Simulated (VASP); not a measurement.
# A VASP study of BaCuSe2 (PBE + D3): structure first, properties next, part 2 of 5

Wanted: the relaxed cell of BaCuSe2 and its properties. The cell is invented: it takes the structure of a Materials Project entry for BaCuS2 (space group 119 there), with some of its atoms replaced by other elements, volume scaled by an estimate. It may not be a known or stable phase.

VASP 6.6.1; PBE with D3, no spin polarisation; plane waves and PAW (Ba_sv, Se, Cu); invented cell.

Still holding for the runs below: This run has no spin polarisation, although Cu can carry a moment. Its electron count is odd, so without a moment it is a metal by construction.

So far. Step 2 (Rough relaxation of the start cell): It ends with a largest force of 0.036 eV/Å and a pressure of 0.11 GPa.

The structure was built from a prototype and need not be the compound's stable phase.

## (3) Relaxing cell and atoms (PBE + D3)

Properties are meant for the cell that this level of theory prefers, so cell and atoms are relaxed first (ISIF = 3) until forces and stress are small; EDIFFG sets the threshold.

File INCAR:

```
SYSTEM = BaCuSe2
PREC = Accurate
ENCUT = 400
EDIFF = 1E-06
NELM = 100
ISMEAR = -1
SIGMA = 0.05
LREAL = .FALSE.
ALGO = Normal
GGA = PE
IVDW = 11
NBANDS = 22
LORBIT = 11
LWAVE = .FALSE.
LCHARG = .FALSE.
KPAR = 2
IBRION = 2
NSW = 60
ISIF = 3
EDIFFG = -0.01
```

File POSCAR:

```
BaCuSe2
1.0
   -2.0844476799      2.0844476799      5.7378797049
    2.0844476799     -2.0844476799      5.7378797049
    2.0844476799      2.0844476799     -5.7378797049
Ba Se Cu
1 2 1
Direct
    0.0000000000      0.0000000000      0.0000000000
    0.6422989016      0.6422989016      0.0000000000
    0.3577010984      0.3577010984      0.0000000000
    0.7500000000      0.2500000000      0.5000000000
```

File KPOINTS:

```
Automatic mesh
0
Gamma
8 8 8
0 0 0
```

PAW data sets: Ba_sv, Se and Cu (PBE family, release 64).

Command:

```sh
$ mpirun -np 2 vasp_std
```

The log of the run:

```text
[... set-up lines as in an earlier step ...]
 entering main loop
       N       E                     dE             d eps       ncg     rms          rms(c)
DAV:   1     0.232310099844E+03    0.23231E+03   -0.11791E+04  2596   0.121E+03
DAV:   2     0.476429319531E+01   -0.22755E+03   -0.21495E+03  2846   0.291E+02
DAV:   3    -0.178976632306E+02   -0.22662E+02   -0.21472E+02  3480   0.986E+01
DAV:   4    -0.188872161725E+02   -0.98955E+00   -0.98304E+00  3646   0.191E+01
DAV:   5    -0.189269074575E+02   -0.39691E-01   -0.39642E-01  3780   0.354E+00    0.150E+01
DAV:   6    -0.222198743393E+02   -0.32930E+01   -0.70200E+01  2854   0.189E+02    0.136E+01
DAV:   7    -0.169571829166E+02    0.52627E+01   -0.16012E+01  3028   0.857E+01    0.518E+00
DAV:   8    -0.165870677894E+02    0.37012E+00   -0.37837E+00  4088   0.498E+01    0.230E+00
DAV:   9    -0.166133248708E+02   -0.26257E-01   -0.71652E-01  4142   0.186E+01    0.862E-01
DAV:  10    -0.166077691908E+02    0.55557E-02   -0.76586E-02  3992   0.785E+00    0.279E-01
DAV:  11    -0.166082251171E+02   -0.45593E-03   -0.10995E-02  4016   0.281E+00    0.199E-01
DAV:  12    -0.166082865563E+02   -0.61439E-04   -0.23560E-03  4012   0.896E-01    0.189E-02
DAV:  13    -0.166082985190E+02   -0.11963E-04   -0.14935E-04  3734   0.721E-02    0.145E-02
DAV:  14    -0.166082999745E+02   -0.14555E-05   -0.12101E-05  3466   0.245E-02    0.422E-03
DAV:  15    -0.166083003087E+02   -0.33425E-06   -0.16883E-06  2382   0.358E-02
   1 F= -.17594579E+02 E0= -.17582976E+02  d E =-.175946E+02
 curvature:   0.00 expect dE= 0.000E+00 dE for cont linesearch  0.000E+00
 trial: gam= 0.00000 g(F)=  0.702E-04 g(S)=  0.208E-03 ort = 0.000E+00 (trialstep = 0.100E+01)
 search vector abs. value=  0.278E-03
 bond charge predicted
       N       E                     dE             d eps       ncg     rms          rms(c)
DAV:   1    -0.166102393476E+02   -0.19394E-02   -0.21665E-02  3454   0.154E+00    0.151E-01
DAV:   2    -0.166101185278E+02    0.12082E-03   -0.26728E-03  3472   0.160E+00    0.113E-01
DAV:   3    -0.166099174561E+02    0.20107E-03   -0.96501E-04  3140   0.111E+00    0.575E-02
DAV:   4    -0.166098539058E+02    0.63550E-04   -0.17426E-04  4150   0.265E-01    0.125E-02
DAV:   5    -0.166098534486E+02    0.45721E-06   -0.16509E-05  4118   0.592E-02    0.483E-03
DAV:   6    -0.166098533572E+02    0.91429E-07   -0.16344E-06  2288   0.281E-02
   2 F= -.17594826E+02 E0= -.17583229E+02  d E =-.247096E-03
[...]
3 F= -.17595148E+02 E0= -.17583573E+02  d E =-.568544E-03
[...]
4 F= -.17595287E+02 E0= -.17583775E+02  d E =-.139577E-03
[...]
5 F= -.17595290E+02 E0= -.17583811E+02  d E =-.142084E-03
[...]
6 F= -.17595294E+02 E0= -.17583806E+02  d E =-.146358E-03
[...]
7 F= -.17595324E+02 E0= -.17583847E+02  d E =-.293545E-04
 trial-energy change:   -0.000029  1 .order   -0.000031   -0.000036   -0.000026
 step:   3.5516(harm=  3.5516)  dis= 0.00286  next Energy=   -17.595358 (dE=-0.641E-04)
 bond charge predicted
       N       E                     dE             d eps       ncg     rms          rms(c)
DAV:   1    -0.166113131908E+02    0.15270E-03   -0.14237E-02  2690   0.868E-01    0.831E-02
DAV:   2    -0.166112838687E+02    0.29322E-04   -0.74163E-04  3948   0.550E-01    0.485E-02
DAV:   3    -0.166112545965E+02    0.29272E-04   -0.20881E-04  3516   0.487E-01    0.369E-02
DAV:   4    -0.166112315181E+02    0.23078E-04   -0.63977E-05  3732   0.221E-01    0.828E-03
DAV:   5    -0.166112315125E+02    0.56070E-08   -0.78166E-06  3550   0.229E-02
   8 F= -.17595354E+02 E0= -.17583905E+02  d E =-.593971E-04
 curvature:  -1.91 expect dE=-0.893E-04 dE for cont linesearch -0.333E-06
 trial: gam= 1.23572 g(F)=  0.487E-07 g(S)=  0.466E-04 ort =-0.260E-05 (trialstep = 0.587E+00)
 search vector abs. value=  0.996E-04
 reached required accuracy - stopping structural energy minimisation
```

The job ended after 6.2 min (2 MPI ranks of AMD EPYC 7R43, shared host; peak memory 0.66 GiB; 12 min of CPU time).

Parts of OUTCAR (step 3):

```text
  LATTYP: Found a body centered tetragonal cell.
 ALAT       =     4.1688953598
 C/A-ratio  =     2.7527098714

The static configuration has the point symmetry D_2d.

 Found     59 irreducible k-points:

   k-points           NKPTS =     59   k-points in BZ     NKDIM =     59   number of bands    NBANDS=     22

   dimension x,y,z NGX =    42 NGY =   42 NGZ =   42
   dimension x,y,z NGXF=    84 NGYF=   84 NGZF=   84

   ENCUT  =  400.0 eV  29.40 Ry    5.42 a.u.  10.52 10.52 10.52*2*pi/ulx,y,z

   NELECT =      33.0000    total number of electrons

 Edisp (eV)   -0.98386

 E-fermi :   3.4295

 k-point     1 :       0.0000    0.0000    0.0000
  band No.  band energies     occupation
    ...
     12       1.1643      2.00000
     13       1.5445      2.00000
     14       1.5445      2.00000
     15       3.4053      1.23712
     16       3.4053      1.23711
     17       4.4328      0.00000
     18       4.6628      0.00000
     19       5.8032      0.00000
     20       8.1837      0.00000
     21       8.5303      0.00000
    ...

 k-point     2 :       0.1250    0.0000   -0.0000
  band No.  band energies     occupation
    ...
     12       1.1131      2.00000
     13       1.4232      2.00000
     14       1.7135      2.00000
     15       2.8724      1.99997
     16       3.2694      1.92184
     17       4.3141      0.00000
     18       5.0306      0.00000
     19       6.4709      0.00000
     20       8.1188      0.00000
     21       8.5167      0.00000
    ...

 Edisp (eV)   -0.98412

  Total       0.03903     0.03903     0.02861     0.00000     0.00000     0.00000
  in kB       0.62762     0.62762     0.46006     0.00000     0.00000     0.00000
  external pressure =        0.57 kB  Pullay stress =        0.00 kB

  energy-cutoff  :      400.00
  volume of cell :       99.63
      direct lattice vectors                 reciprocal lattice vectors
    -2.092342636  2.092342636  5.689639388     0.000000000  0.238966597  0.087879032
     2.092342636 -2.092342636  5.689639388     0.238966597  0.000000000  0.087879032
     2.092342636  2.092342636 -5.689639388     0.238966597  0.238966597  0.000000000

 POSITION                                       TOTAL-FORCE (eV/Angst)
 -----------------------------------------------------------------------------------
     -0.00000      0.00000      0.00000         0.000000     -0.000000      0.000000
      0.00000      0.00000      7.31239        -0.000000      0.000000      0.000710
      0.00000      0.00000      4.06689        -0.000000      0.000000     -0.000710
      0.00000      2.09234      2.84482         0.000000     -0.000000      0.000000
 -----------------------------------------------------------------------------------
    total drift:                               -0.000002      0.000002      0.000000

  FREE ENERGIE OF THE ION-ELECTRON SYSTEM (eV)
  ---------------------------------------------------
  free  energy   TOTEN  =       -17.5953536496 eV

  energy  without entropy=      -17.5724566864  energy(sigma->0) =      -17.58390517

 total charge
# of ion       s       p       d       tot
------------------------------------------
    1        2.008   5.606   0.307   7.921
    2        1.452   2.356   0.030   3.838
    3        1.452   2.356   0.030   3.838
    4        0.398   0.366   9.187   9.951
--------------------------------------------------
tot          5.310  10.683   9.555  25.548

[... 2 parts as in an earlier step ...]

[... 7 further parts left out ...]
```

Relaxation path:

```
step  energy less that of the first step (eV)  largest force (eV/Å)  pressure (GPa)  volume (Å³)
   1                                   0.0000                0.0270            0.03        99.72
   2                                  -0.0002                0.0187            0.02        99.79
   3                                  -0.0006                0.0065           -0.13        99.98
   4                                  -0.0007                0.0148           -0.04        99.77
   5                                  -0.0007                0.0194            0.02        99.65
   6                                  -0.0007                0.0181            0.00        99.68
   7                                  -0.0007                0.0130            0.03        99.67
   8                                  -0.0008                0.0007            0.06        99.63
```

```
conventional cell, symmetrised  before   after  change
                         a (Å)   4.169   4.185  +0.4 %
                         b (Å)   4.169   4.185  +0.4 %
                         c (Å)  11.476  11.379  -0.8 %
              volume (Å³/atom)   24.93   24.91  -0.1 %
```

Final coordinates:

```
Ba Se Cu
1.0
    -2.09234    2.09234    5.68964
     2.09234   -2.09234    5.68964
     2.09234    2.09234   -5.68964
Ba Se Cu
1 2 1
Direct
  0.00000 0.00000 0.00000
  0.64261 0.64261 0.00000
  0.35739 0.35739 0.00000
  0.75000 0.25000 0.50000
```

Numbers from this step:

```yaml
irreducible_k_points: 59
free_energy_toten: -17.60 eV
energy_at_zero_smearing: -17.58 eV
fermi_energy: 3.429 eV
pressure: 0.05718 GPa
scf_cycles_over_all_ionic_steps: 56
```

It ends with a largest force of 0.001 eV/Å and a pressure of 0.06 GPa.

## (4) Density, ELF and potential (PBE + D3)

The relaxed cell gets a fresh self-consistent run, on a basis set for its own volume, to fix the density and to check the remaining stress.

Edit INCAR of step 3 so:

```diff
@@ -14,7 +14,5 @@
 LWAVE = .FALSE.
-LCHARG = .FALSE.
-KPAR = 2
-IBRION = 2
-NSW = 60
-ISIF = 3
-EDIFFG = -0.01
+LCHARG = .TRUE.
+ISIF = 2
+LELF = .TRUE.
+LVHAR = .TRUE.
```

File POSCAR:

```
BaCuSe2
1.0
   -2.0923426358      2.0923426358      5.6896393880
    2.0923426358     -2.0923426358      5.6896393880
    2.0923426358      2.0923426358     -5.6896393880
Ba Se Cu
1 2 1
Direct
    0.0000000000      0.0000000000      0.0000000000
    0.6426053901      0.6426053901      0.0000000000
    0.3573946099      0.3573946099      0.0000000000
    0.7500000000      0.2500000000      0.5000000000
```

KPOINTS is that of step 3.

Command:

```sh
$ mpirun -np 2 vasp_std
```

The log of the run:

```text
[banner, memory and clock lines left out]
running    2 mpi-ranks, on    1 nodes
 distrk:  each k-point on    2 cores,    1 groups
 distr:  one band on    1 cores,    2 groups

 POSCAR found type information on POSCAR BaSeCu
 POSCAR found :  3 types and       4 ions
 LDA part: xc-table for (Slater+PW92), standard interpolation
 POSCAR, INCAR and KPOINTS ok, starting setup
 FFT: planning ... GRIDC
 FFT: planning ... GRID_SOFT
 FFT: planning ... GRID
 WAVECAR not read
 entering main loop
       N       E                     dE             d eps       ncg     rms          rms(c)
DAV:   1     0.236939645203E+03    0.23694E+03   -0.11889E+04  2596   0.122E+03
DAV:   2     0.548382636009E+01   -0.23146E+03   -0.21796E+03  2926   0.294E+02
DAV:   3    -0.178558498777E+02   -0.23340E+02   -0.21989E+02  3526   0.995E+01
DAV:   4    -0.188553035770E+02   -0.99945E+00   -0.99167E+00  3610   0.192E+01
DAV:   5    -0.188987677170E+02   -0.43464E-01   -0.43416E-01  3724   0.370E+00    0.149E+01
DAV:   6    -0.221317991274E+02   -0.32330E+01   -0.69287E+01  2854   0.189E+02    0.135E+01
DAV:   7    -0.169486634755E+02    0.51831E+01   -0.15785E+01  3052   0.851E+01    0.513E+00
DAV:   8    -0.165918067468E+02    0.35686E+00   -0.37395E+00  4034   0.496E+01    0.232E+00
DAV:   9    -0.166161255851E+02   -0.24319E-01   -0.71304E-01  4166   0.187E+01    0.859E-01
DAV:  10    -0.166106001191E+02    0.55255E-02   -0.73679E-02  4030   0.764E+00    0.273E-01
DAV:  11    -0.166111024845E+02   -0.50237E-03   -0.10167E-02  4004   0.265E+00    0.198E-01
DAV:  12    -0.166111633695E+02   -0.60885E-04   -0.22189E-03  4034   0.861E-01    0.192E-02
DAV:  13    -0.166111736150E+02   -0.10245E-04   -0.13803E-04  4018   0.754E-02    0.147E-02
DAV:  14    -0.166111750714E+02   -0.14564E-05   -0.10596E-05  3190   0.232E-02    0.500E-03
DAV:  15    -0.166111752560E+02   -0.18464E-06   -0.17647E-06  2458   0.368E-02
   1 F= -.17595297E+02 E0= -.17583849E+02  d E =-.228962E-01
```

It took 1.7 min on 2 MPI ranks; peak memory 0.4 GiB.

OUTCAR, selected parts (step 4):

```text
  LATTYP: Found a body centered tetragonal cell.
 ALAT       =     4.1846852716
 C/A-ratio  =     2.7192675285

The static configuration has the point symmetry D_2d.

 Found     59 irreducible k-points:

   ENCUT  =  400.0 eV  29.40 Ry    5.42 a.u.  10.46 10.46 10.46*2*pi/ulx,y,z

   NELECT =      33.0000    total number of electrons

 E-fermi :   3.4295

 k-point     1 :       0.0000    0.0000    0.0000
  band No.  band energies     occupation
    ...
     12       1.1646      2.00000
     13       1.5445      2.00000
     14       1.5445      2.00000
     15       3.4054      1.23707
     16       3.4054      1.23707
     17       4.4328      0.00000
     18       4.6627      0.00000
     19       5.8031      0.00000
     20       8.1836      0.00000
     21       8.5305      0.00000
    ...

 k-point     2 :       0.1250    0.0000   -0.0000
  band No.  band energies     occupation
    ...
     12       1.1134      2.00000
     13       1.4233      2.00000
     14       1.7136      2.00000
     15       2.8724      1.99997
     16       3.2694      1.92182
     17       4.3142      0.00000
     18       5.0305      0.00000
     19       6.4708      0.00000
     20       8.1187      0.00000
     21       8.5167      0.00000
    ...

 Edisp (eV)   -0.98412

  Total       0.02111     0.02111     0.01159     0.00000     0.00000     0.00000
  in kB       0.33953     0.33953     0.18639     0.00000     0.00000     0.00000
  external pressure =        0.29 kB  Pullay stress =        0.00 kB

 POSITION                                       TOTAL-FORCE (eV/Angst)
 -----------------------------------------------------------------------------------
      0.00000      0.00000      0.00000        -0.000000      0.000000      0.000000
      0.00000      0.00000      7.31239         0.000000     -0.000000      0.000734
      0.00000      0.00000      4.06689         0.000000     -0.000000     -0.000734
     -0.00000      2.09234      2.84482        -0.000000      0.000000     -0.000000
 -----------------------------------------------------------------------------------
    total drift:                               -0.000002      0.000002      0.000000

  FREE ENERGIE OF THE ION-ELECTRON SYSTEM (eV)
  ---------------------------------------------------
  free  energy   TOTEN  =       -17.5952973931 eV

  energy  without entropy=      -17.5724012124  energy(sigma->0) =      -17.58384930

[... 5 parts as in an earlier step ...]

[... 7 further parts left out ...]
```

Numbers from this step:

| Property | Result |
| --- | --- |
| SCF cycles | 15 |
| pressure | 0.02885 GPa |

Valence electrons inside each PAW sphere by angular momentum. Sphere charges, by row:

```
atom  s (e)  p (e)  d (e)  tot (e)
 Ba1  2.008  5.606  0.307    7.921
 Se2  1.452  2.356   0.03    3.838
 Se3  1.452  2.356   0.03    3.838
 Cu4  0.398  0.366  9.187    9.951
```

Valence density in the ac plane of the conventional cell at fractional y = 0.000, with atoms of Ba and Se and Cu within 0.2 Å of it. It is the smooth field of the valence electrons, not physical close to the nuclei.

Ten steps, logarithmic in the rise over the least value, from '0' (0 e/Å³) to '9' (14 e/Å³), each cell a mean:
```
45542111113454
44321111112344
22211111111122
11111222211111
11112466532111
22224799853222
33333689853333
34433344433343
03432222223442
34332111112344
33221111111233
21111111111112
22211111111122
33321111112233
34432111112343
03432111112442
34321110112334
32211100011223
11111000001111
11110011100111
11111111111111
33211111111223
55432111112345
34542111113454
```
Columns run along a (4.2 Å), rows up along c (11.4 Å), edges of the conventional cell, whose origin can differ from the input's. Atoms in or near the plane, at fractional coordinates: Ba at (0.00, 0.00), Se at (0.00, 0.64), Se at (0.00, 0.36), Cu at (0.50, 0.75).

ELF in the ac plane of the conventional cell at fractional y = 0.000, with atoms of Ba and Se and Cu within 0.2 Å of it. It is the smooth field of the valence electrons, not physical close to the nuclei.

Ten even steps from '0' (0.01) to '9' (0.89), each cell a mean:
```
78995100027998
99852000003799
65310111110245
00011221211000
11122111122211
65421000012356
88742100013688
78974211125897
57986321247986
88986311247898
87753100024678
33221000001233
55442100013455
89986310257898
78998510379998
58998510379996
88986300147898
87752000013678
43210000000134
00000000000000
11000000000011
87520000001467
99973000015899
58996100038997
```
Columns run along a (4.2 Å), rows up along c (11.4 Å), edges of the conventional cell, whose origin can differ from the input's. Atoms in or near the plane, at fractional coordinates: Ba at (0.00, 0.00), Se at (0.00, 0.64), Se at (0.00, 0.36), Cu at (0.50, 0.75).

Electrostatic potential energy in the ac plane of the conventional cell at fractional y = 0.000, with atoms of Ba and Se and Cu within 0.2 Å of it. With pseudopotentials it is smooth inside the atoms' cores, unlike the true potential.

Values in eV, 24 rows by 14 columns, each cell a mean:
```
-29 -24 -17 -11  -6  -1   1   1   0  -3  -8 -14 -21 -27
-16 -14 -10  -6  -2   1   2   2   1   0  -4  -8 -12 -15
 -6  -5  -3  -1   1   2   2   2   2   1   0  -2  -4  -6
  1   1   1   2   1   0  -2  -3  -1   1   1   2   1   1
  3   3   3   1  -4 -16 -27 -30 -23 -10   0   2   3   3
  2   2   2   0 -15 -35 -46 -47 -42 -26  -6   1   2   2
-18 -12  -4  -2 -12 -31 -42 -44 -38 -22  -5  -2  -7 -16
-41 -44 -28  -6  -3  -8 -16 -18 -13  -5  -3 -14 -38 -43
-21 -41 -39 -10  -1   1   1   1   1   1  -3 -23 -45 -32
-42 -40 -22  -4   1   2   2   2   2   2  -1 -10 -32 -42
-11  -6  -1   1   2   2   2   2   2   2   2   0  -3  -9
  2   3   3   3   2   2   1   1   2   2   3   3   3   2
  1   1   2   3   3   2   2   2   2   2   3   3   2   1
-25 -17  -5   1   3   3   3   3   3   3   2  -1 -10 -22
-37 -44 -30  -6   1   3   4   4   4   3  -1 -15 -40 -41
-23 -42 -38  -9   1   4   5   5   4   3  -2 -22 -45 -33
-41 -36 -17  -2   3   4   5   5   5   4   1  -7 -27 -40
 -6  -3   0   3   4   5   5   5   5   5   4   2  -1  -5
  3   3   4   4   5   5   5   5   5   5   5   4   4   3
  3   3   3   4   4   5   5   5   5   5   4   4   3   3
 -1   0   1   2   3   4   4   4   4   4   3   1   0  -1
 -9  -8  -6  -2   1   2   3   3   3   2  -1  -4  -7  -9
-21 -18 -13  -8  -3   0   2   2   1  -1  -5 -10 -15 -19
-33 -27 -19 -12  -6  -1   1   1   0  -3  -9 -15 -22 -30
```
Columns run along a (4.2 Å; values clipped at the 3rd and 97th percentile), rows up along c (11.4 Å), edges of the conventional cell, whose origin can differ from the input's. Atoms in or near the plane, at fractional coordinates: Ba at (0.00, 0.00), Se at (0.00, 0.64), Se at (0.00, 0.36), Cu at (0.50, 0.75).

In this run the pressure is 0.03 GPa, small enough to go on; single stress components reach 0.03 GPa.

(Continued in part 3 of 5.)

[Lines on the potential files, build, host, timing and source positions are cut from VASP's logs without a mark.]

[Logs are printed without paths, hosts, clocks, repeated set-up lines and the standing remarks that a program may print on its own settings, such as how far it seeks lower states.]

[Hosts, paths, dates, database ids (printed as entryN), source tags and the programs' standing remarks are cut or masked in the printed files.]

[A measured line is paired with the nearest computed mode of its activity, which favours agreement.]

[In band tables of VASP the shares of atoms and orbitals are scaled to a sum of 1 inside the atoms' spheres.]
